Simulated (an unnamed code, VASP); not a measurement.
## Al2O3 (amorphous Al2O3) in two plane-wave programs

Wanted: the spread between two codes on one cell, functional and k mesh. The structure shown is the start of the unnamed-code relaxation below; VASP solves that cell, so the two are compared at the walk's first step.

Main program and level: unnamed code; plane waves, with VASP 6.6.1 beside it; revPBE.

## Step 1: Starting point

The cell holds 155 atoms: 62 Al and 93 O. Its edges and angles: a = 11.854 Å, b = 11.666 Å, c = 11.765 Å, α = 91.0°, β = 90.5°, γ = 89.2°. As first built, before any earlier steps moved the atoms or strained the cell (in the runner's words): 155 atoms (62 Al, 93 O) placed at random at 3 g/cm^3, melted at 5000 K for 10 ps at fixed volume with the Morse and Coulomb pair potential with partial charges (Pedone, Malavasi, Menziani, Cormack and Segre, J. Phys. Chem. B 110, 11780 (2006)). Quenched from 5000 K to 300 K at 20 K/ps and fixed volume, held 5 ps, then minimised at fixed cell.

## Step 2: unnamed code: relaxation, revPBE

The unnamed code runs on its default PAW (the set named soft_2) files.

The two programs are compared at the cell with which this relaxation starts, whose forces are those of its first step.

input.yaml

```yaml
crystal:
  lattice:
    - [11.85362, 0.08082, -0.05269]
    - [0.08082, 11.66533, -0.10201]
    - [-0.05269, -0.10201, 11.76469]
  atoms:
    - { symbol: Al, position: [0.59463, 0.04543, 0.40154] }
    - { symbol: Al, position: [0.36982, 0.99441, 0.24455] }
    - { symbol: Al, position: [0.98504, 0.89032, 0.69717] }
    - { symbol: Al, position: [0.05079, 0.66628, 0.56601] }
    - { symbol: Al, position: [0.35177, 0.23589, 0.17186] }
    - { symbol: Al, position: [0.28283, 0.59802, 0.30267] }
    - { symbol: Al, position: [0.24738, 0.89686, 0.69384] }
    - { symbol: Al, position: [0.10273, 0.60376, 0.09581] }
    - { symbol: Al, position: [0.56794, 0.29343, 0.16577] }
    - { symbol: Al, position: [0.78072, 0.87542, 0.3528] }
    - { symbol: Al, position: [0.46328, 0.6747, 0.96205] }
    - { symbol: Al, position: [0.00594, 0.93444, 0.33497] }
    - { symbol: Al, position: [0.83692, 0.12029, 0.75258] }
    - { symbol: Al, position: [0.21845, 0.85594, 0.33733] }
    - { symbol: Al, position: [0.8081, 0.48252, 0.84897] }
    - { symbol: Al, position: [0.22372, 0.64285, 0.70738] }
    - { symbol: Al, position: [0.98925, 0.6828, 0.32459] }
    - { symbol: Al, position: [0.22775, 0.10632, 0.38887] }
    - { symbol: Al, position: [0.29041, 0.44849, 0.4889] }
    - { symbol: Al, position: [0.86208, 0.52499, 0.19491] }
    - { symbol: Al, position: [0.92853, 0.05383, 0.10239] }
    - { symbol: Al, position: [0.63639, 0.1732, 0.58762] }
    - { symbol: Al, position: [0.69269, 0.97469, 0.9429] }
    - { symbol: Al, position: [0.4847, 0.58947, 0.71759] }
    - { symbol: Al, position: [0.10282, 0.11727, 0.73695] }
    - { symbol: Al, position: [0.73981, 0.36384, 0.62711] }
    - { symbol: Al, position: [0.58088, 0.82411, 0.52973] }
    - { symbol: Al, position: [0.08067, 0.53399, 0.8798] }
    - { symbol: Al, position: [0.89022, 0.71264, 0.8769] }
    - { symbol: Al, position: [0.40737, 0.48343, 0.11635] }
[... 119 atom lines left out ...]
    - { symbol: O, position: [0.2615, 0.88408, 0.20153] }
    - { symbol: O, position: [0.19535, 0.12429, 0.84961] }
    - { symbol: O, position: [0.28012, 0.34431, 0.91166] }
    - { symbol: O, position: [0.14797, 0.24201, 0.41221] }
    - { symbol: O, position: [0.98369, 0.82378, 0.8331] }
    - { symbol: O, position: [0.28711, 0.85484, 0.55965] }
kpoints:
  mp_grid: { grid: [1, 1, 1] }
hamiltonian:
  xc: revpbe
scf:
  occupations: { method: gaussian, width: 0.05 }
output:
  forces: true
  eigenvalues: true
  stress: true
relax:
  f_tol: 0.05
  max_steps: 70
```

Launch:

```bash
> dft run input.yaml --threads 4 --pin off --max-ram 8192MiB --backend cpu --events-out ev --progress --plain --runs-dir out
```

Numbers of over 12 decimals in the logs are rounded to 6 here.

Output:

```text
Warning: output.stress: scf.convergence.dr2_threshold = 1e-7 eV (the SCF's general default) is looser than the 1.08e-8 eV advised for a printed stress (1e-10 eV for each atom of the cell: 155, of which 108 are counted). What an SCF threshold leaves in a stress goes as its square root, and in the free energy as the threshold itself, and one threshold admits the most on a small cell: [figures from the program's tests c [...]
Engine: dft, x86_64-unknown-linux-gnu
Pseudopotentials: kind: paw
Pseudopotential: Al, paw, valence charge 3, recommended cutoff 420 eV (normal), Al.paw
Pseudopotential: O, paw, valence charge 6, recommended cutoff 420 eV (normal), O.paw
Functional definition: revPBE
  parameter kappa = 1.245
  parameter beta = 0.066725
  exchange = pbe_x(kappa = kappa, mu = beta*pi^2/3)
  correlation = pbe_c(beta = beta)
Crystal: 155 atoms, lattice volume = 1626.547 Å³
Basis set: ecut = 420 eV, 31777 PW (Γ), exchange–correlation on 160×160×160 points (8 copies of the dense FFT grid, shifted against one another)
Bands: 527, of which v1, the nominal top of the filled ones, is band 372 counted from 1 (371 counted from 0)
Symmetry: 1 space group operations
Space group: P1 (ITA 1), of the structure as read, at distance tolerance 1.2e-4 Å
k-points: 1
Non-local potential: Al, projectors of the file, l = 0: 2, l = 1: 2, l = 2: 1
Non-local potential: O, projectors of the file, l = 0: 2, l = 1: 2, l = 2: 1
PAW form: soft (Blöchl's): semilocal exchange-correlation on the pseudo side does not see the compensation charge
PAW frozen core: Al, regenerated for the run's functional, and the local potential with it (the file was generated under x = pbe(κ = 0.804, μ = 0.219515), c = pbe(β = 0.066725))
PAW frozen core: O, regenerated for the run's functional, and the local potential with it (the file was generated under x = pbe(κ = 0.804, μ = 0.219515), c = pbe(β = 0.066725))
PAW one-centre angular grid: Al, 110 points (default); XC on 64 Gauss nodes
PAW one-centre angular grid: O, 110 points (default); XC on 64 Gauss nodes
Initial density: superposition of atomic densities (neutral atoms: chi_scale 0, normalization atom), corrected by the library's trained network
Initial wavefunctions: pseudopotential atomic-orbital guess
Functional: x = revpbe(κ = 1.245, μ = 0.219515), c = pbe(β = 0.066725)
SCF iter   1: F=—  HF=-86544.534957 eV  |F-HF|=—  |Δ(HF+E_count)|=         —  Δρ=4.32e-3  dr2=4.07e-1  ethr=1.77e-3  ⟨swp⟩=6.0  Hψ=2379  notcnv=0  defer=69
preconditioner: auto → Resta (q_TF=auto, 2.395 Å⁻¹)  ε∞=3.3  [insulator: Δε(μ)=4.147 eV  Ē_g=16.436 eV  σ=0.050 eV  W_gap=1.00  n_scr=382 (ndim 8)  ℏωp=25.1 eV  f_vac=0.037  D(μ)=0.00/eV (n_scr^D=0)  ε∞_Penn≈3.3]
SCF iter   2: F=—  HF=-86544.460460 eV  |F-HF|=—  |Δ(HF+E_count)|=   7.45e-2  Δρ=2.04e-3  dr2=6.37e-2  ethr=5.47e-5  ⟨swp⟩=2.0  Hψ=825  notcnv=0  defer=148
SCF iter   3: F=—  HF=-86544.462155 eV  |F-HF|=—  |Δ(HF+E_count)|=   1.69e-3  Δρ=8.23e-4  dr2=1.78e-2  ethr=8.56e-6  ⟨swp⟩=3.0  Hψ=663  notcnv=0  defer=148
SCF iter   4: F=—  HF=-86544.464779 eV  |F-HF|=—  |Δ(HF+E_count)|=   2.62e-3  Δρ=2.51e-4  dr2=1.05e-3  ethr=2.39e-6  ⟨swp⟩=2.0  Hψ=663  notcnv=0  defer=148
SCF iter   5: F=—  HF=-86544.465449 eV  |F-HF|=—  |Δ(HF+E_count)|=   6.70e-4  Δρ=1.80e-4  dr2=4.20e-4  ethr=1.41e-7  ⟨swp⟩=2.0  Hψ=816  notcnv=0  defer=148
SCF iter   6: F=-86544.465565 eV  HF=-86544.465534 eV  |F-HF|=3.12e-5  |Δ(HF+E_count)|=   8.44e-5  Δρ=2.91e-5  dr2=1.82e-5  ethr=8.40e-9  ⟨swp⟩=14.0  Hψ=3291  notcnv=0
SCF 1 converged in 6 iterations: F = -86544.465565 eV  dr2 = 1.82e-5
  greatest PAW one-centre occupation: 0.869 electrons in one spin orbital (limit 2), on the O atom at site 109 (counted from 0), in its partial waves of l = 0
relax step   1: F+E_penalty+E_count = -86544.46556488 eV  Δ(F+E_penalty+E_count) = +0.000e0 eV  max|allowed force component| = 1.022e0 eV/Å  Δτ_max = 0.0000 Å  (6 SCF iters, dr2 threshold 6.25e-5 eV, accepted)
[...]
- { symbol: Al, position: [0.614967, 0.511442, 0.026617] }
    - { symbol: Al, position: [0.032581, 0.269231, 0.501823] }
    - { symbol: Al, position: [0.122191, 0.359693, 0.321105] }
    - { symbol: Al, position: [0.155788, 0.081853, 0.974852] }
    - { symbol: Al, position: [0.645627, 0.789061, 0.799959] }
    - { symbol: Al, position: [0.477916, 0.315199, 0.412600] }
    - { symbol: Al, position: [0.788944, 0.253365, 0.182354] }
    - { symbol: Al, position: [0.703030, 0.247926, 0.925628] }
    - { symbol: Al, position: [0.281207, 0.874165, 0.070714] }
    - { symbol: Al, position: [0.905177, 0.470131, 0.455653] }
    - { symbol: Al, position: [0.286712, 0.260142, 0.603752] }
    - { symbol: Al, position: [0.968616, 0.299694, 0.868386] }
    - { symbol: Al, position: [0.859105, 0.058888, 0.538699] }
    - { symbol: Al, position: [0.854331, 0.830012, 0.142828] }
    - { symbol: O, position: [0.552242, 0.423184, 0.122272] }
    - { symbol: O, position: [0.977490, 0.143519, 0.556504] }
    - { symbol: O, position: [0.173092, 0.927450, 0.972403] }
    - { symbol: O, position: [0.366473, 0.251882, 0.731373] }
    - { symbol: O, position: [0.211277, 0.475609, 0.357524] }
    - { symbol: O, position: [0.448362, 0.300484, 0.268226] }
    - { symbol: O, position: [0.605753, 0.941795, 0.817695] }
    - { symbol: O, position: [0.379528, 0.962210, 0.692145] }
    - { symbol: O, position: [0.120816, 0.307409, 0.183909] }
    - { symbol: O, position: [0.897593, 0.155959, 0.204565] }
    - { symbol: O, position: [0.068775, 0.588055, 0.696676] }
    - { symbol: O, position: [0.467110, 0.206765, 0.081298] }
    - { symbol: O, position: [0.302545, 0.380291, 0.128688] }
    - { symbol: O, position: [0.860173, 0.989379, 0.678097] }
    - { symbol: O, position: [0.421252, 0.530158, 0.975927] }
    - { symbol: O, position: [0.378715, 0.984800, 0.083741] }
    - { symbol: O, position: [0.305396, 0.738172, 0.366212] }
    - { symbol: O, position: [0.451373, 0.458640, 0.758220] }
    - { symbol: O, position: [0.344024, 0.973046, 0.385974] }
    - { symbol: O, position: [0.137051, 0.254463, 0.639839] }
    - { symbol: O, position: [0.927945, 0.561903, 0.892643] }
    - { symbol: O, position: [0.789627, 0.486914, 0.699514] }
    - { symbol: O, position: [0.084983, 0.690416, 0.965929] }
    - { symbol: O, position: [0.706149, 0.809261, 0.168672] }
[...]
- { symbol: O, position: [0.603339, 0.00170008, 0.052662] }
    - { symbol: O, position: [0.294692, 0.129870, 0.256274] }
    - { symbol: O, position: [0.245601, 0.891988, 0.212004] }
    - { symbol: O, position: [0.183592, 0.122302, 0.829705] }
    - { symbol: O, position: [0.275515, 0.345715, 0.906216] }
    - { symbol: O, position: [0.159451, 0.247053, 0.416573] }
    - { symbol: O, position: [0.979209, 0.834828, 0.836591] }
    - { symbol: O, position: [0.275330, 0.861632, 0.541681] }
```

Elapsed: 2.3 min, on 4 threads of AMD EPYC 9R45 (Zen 5), shared host; peak memory 2.5 GiB.

Reading the cycles: dr2 is the Hartree energy of the density residual (eV), the measure of convergence; HF is the Harris–Foulkes estimate of the energy, which meets the free energy F at convergence.

## Step 3: VASP: single point, revPBE, start cell

The same cell, functional, mesh and smearing now go to VASP, with its own data sets.

Lines of VASP's logs that name or quote its potential files are left out.

INCAR

```
SYSTEM = Al2O3
PREC = Accurate
ENCUT = 520
EDIFF = 1E-06
NELM = 120
ISMEAR = 0
SIGMA = 0.05
LREAL = Auto
ALGO = Normal
GGA = RE
NBANDS = 480
LORBIT = 11
LWAVE = .FALSE.
LCHARG = .FALSE.
ISIF = 2
LASPH = .TRUE.
GGA_COMPAT = .FALSE.
EFERMI = MIDGAP
```

POSCAR

```
Al2O3
1.0
   11.8536200000      0.0808200000     -0.0526900000
    0.0808200000     11.6653300000     -0.1020100000
   -0.0526900000     -0.1020100000     11.7646900000
Al O
62 93
Direct
    0.5946272141      0.0454340410      0.4015376210
    0.3698209273      0.9944131342      0.2445475358
    0.9850390146      0.8903226706      0.6971729405
    0.0507924718      0.6662763700      0.5660109283
    0.3517736343      0.2358871332      0.1718615449
    0.2828263041      0.5980214222      0.3026689427
    0.2473821611      0.8968614936      0.6938409263
    0.1027325316      0.6037609716      0.0958123532
    0.5679378832      0.2934258756      0.1657720705
    0.7807182273      0.8754223921      0.3527961962
    0.4632813643      0.6746998553      0.9620513951
    0.0059414706      0.9344433677      0.3349714803
    0.8369199903      0.1202907070      0.7525798104
    0.2184477653      0.8559429050      0.3373335590
    0.8081020688      0.4825232462      0.8489727391
    0.2237220685      0.6428517889      0.7073764992
    0.9892521297      0.6827976451      0.3245878882
    0.2277529397      0.1063203297      0.3888709383
    0.2904102742      0.4484915292      0.4888996088
    0.8620775778      0.5249924217      0.1949118374
    0.9285302563      0.0538262728      0.1023924198
    0.6363932699      0.1731978515      0.5876227486
    0.6926919209      0.9746918320      0.9429000043
    0.4847016604      0.5894670936      0.7175939586
    0.1028168848      0.1172677101      0.7369492864
    0.7398109009      0.3638371421      0.6271134780
    0.5808779860      0.8241079241      0.5297269805
    0.0806673476      0.5339865464      0.8798040858
    0.8902182058      0.7126421223      0.8769038725
    0.4073742585      0.4834277732      0.1163463735
[... 119 atom lines left out ...]
    0.2615038376      0.8840833102      0.2015322100
    0.1953513560      0.1242896849      0.8496077545
    0.2801176666      0.3443073789      0.9116587174
    0.1479683144      0.2420069044      0.4122066603
    0.9836925790      0.8237814541      0.8331001249
    0.2871105973      0.8548395804      0.5596518092
```

KPOINTS

```
Automatic mesh
0
Gamma
1 1 1
0 0 0
```

PAW data sets: Al and O (PBE family, release 64).

Launch:

```bash
> export OMP_NUM_THREADS=3
> mpirun -np 1 vasp_gam
```

Output:

```text
[banner, memory and clock lines left out]
running    1 mpi-ranks, on    1 nodes
[...]
Offloading initialized ...    1 GPUs detected
[...]
|                                                                             |
|               ----> ADVICE to this user running VASP <----                  |
|                                                                             |
|     You enforced a specific xc type in the INCAR file but a different       |
|     [... a line on the potential file left out ...]
|     I HOPE YOU KNOW WHAT YOU ARE DOING!                                     |
|                                                                             |

 LDA part: xc-table for (Slater+PW92), standard interpolation
 POSCAR, INCAR and KPOINTS ok, starting setup
[...]
entering main loop
       N       E                     dE             d eps       ncg     rms          rms(c)
DAV:   1     0.655300096798E+04    0.65530E+04   -0.44174E+05   976   0.154E+03
DAV:   2    -0.699971480233E+03   -0.72530E+04   -0.70232E+04  1168   0.372E+02
DAV:   3    -0.124660666403E+04   -0.54664E+03   -0.54302E+03  1136   0.107E+02
DAV:   4    -0.125605882187E+04   -0.94522E+01   -0.94188E+01  1128   0.155E+01
[...]
DAV:  17    -0.108364948597E+04    0.40108E-05   -0.68368E-05  1104   0.172E-02    0.181E-02
DAV:  18    -0.108364948179E+04    0.41862E-05   -0.12407E-05  1120   0.871E-03    0.106E-02
DAV:  19    -0.108364948177E+04    0.19336E-07   -0.65445E-06  1048   0.454E-03
   1 F= -.10836495E+04 E0= -.10836495E+04  d E =0.000000E+00
```

From OUTCAR (step 3):

```text
  FREE ENERGIE OF THE ION-ELECTRON SYSTEM (eV)
  ---------------------------------------------------
  free  energy   TOTEN  =     -1083.6494817679 eV

  energy  without entropy=    -1083.6494817679  energy(sigma->0) =    -1083.64948177
```

The run ends at a pressure of 21.05 GPa, with forces up to 1.2 eV/Å.

## Step 4: Comparison

Known differences besides the potentials themselves: the cutoff is 420 eV in the unnamed code and 520 eV in VASP (PREC = Accurate, projectors in real space); the unnamed code makes its cores anew for this functional, VASP keeps those of its PBE data sets. Total energies have different zeros and are not compared.

Forces on 10 of the 155 atoms, those with the largest forces and the largest differences (eV/Å; atoms numbered as in POSCAR):

```
atom         unnamed x, y, z            VASP x, y, z
Al37   0.174, -0.486, -0.140   0.160, -0.527, -0.131
Al49   -0.299, -0.468, 0.389   -0.325, -0.456, 0.417
Al51     0.576, 0.056, 0.018     0.613, 0.049, 0.002
 O73    -0.680, 0.513, 0.837    -0.673, 0.518, 0.826
 O86    -0.649, 0.001, 0.973    -0.673, 0.015, 0.984
 O94   -0.352, 0.442, -0.961   -0.379, 0.453, -0.979
 O99    -0.981, 0.624, 0.048    -0.965, 0.643, 0.040
O100    0.596, 1.022, -0.335    0.574, 1.024, -0.339
O133  -0.817, -0.464, -0.734  -0.826, -0.453, -0.732
O147   -0.710, 0.722, -0.587   -0.715, 0.715, -0.569
```

The forces differ by 11 meV/Å r.m.s., which is 3.1 % of the r.m.s. force of 0.362 eV/Å (both taken over all components).

## Step 5: Outcome

```json
{
 "r.m.s. force difference (single point, revPBE, start cell)": "3.1 % of the r.m.s. force"
}
```

In words: The r.m.s. force difference is 3.1 % of the r.m.s. force (single point, revPBE, start cell), at about the 3 % picked in this series as the mark of a large difference. Such differences can come from data sets, numerical settings and the points named under the comparisons, not from the functional's error against experiment.

[Lines on the potential files, build, host, timing and source positions are cut from VASP's logs without a mark.]

[Logs are printed without paths, hosts, clocks, repeated set-up lines and the standing remarks that a program may print on its own settings, such as how far it seeks lower states.]

[Hosts, paths, dates, database ids (printed as entryN), source tags and the programs' standing remarks are cut or masked in the printed files.]

[VASP runs that did not converge can be left out without a line of their own.]
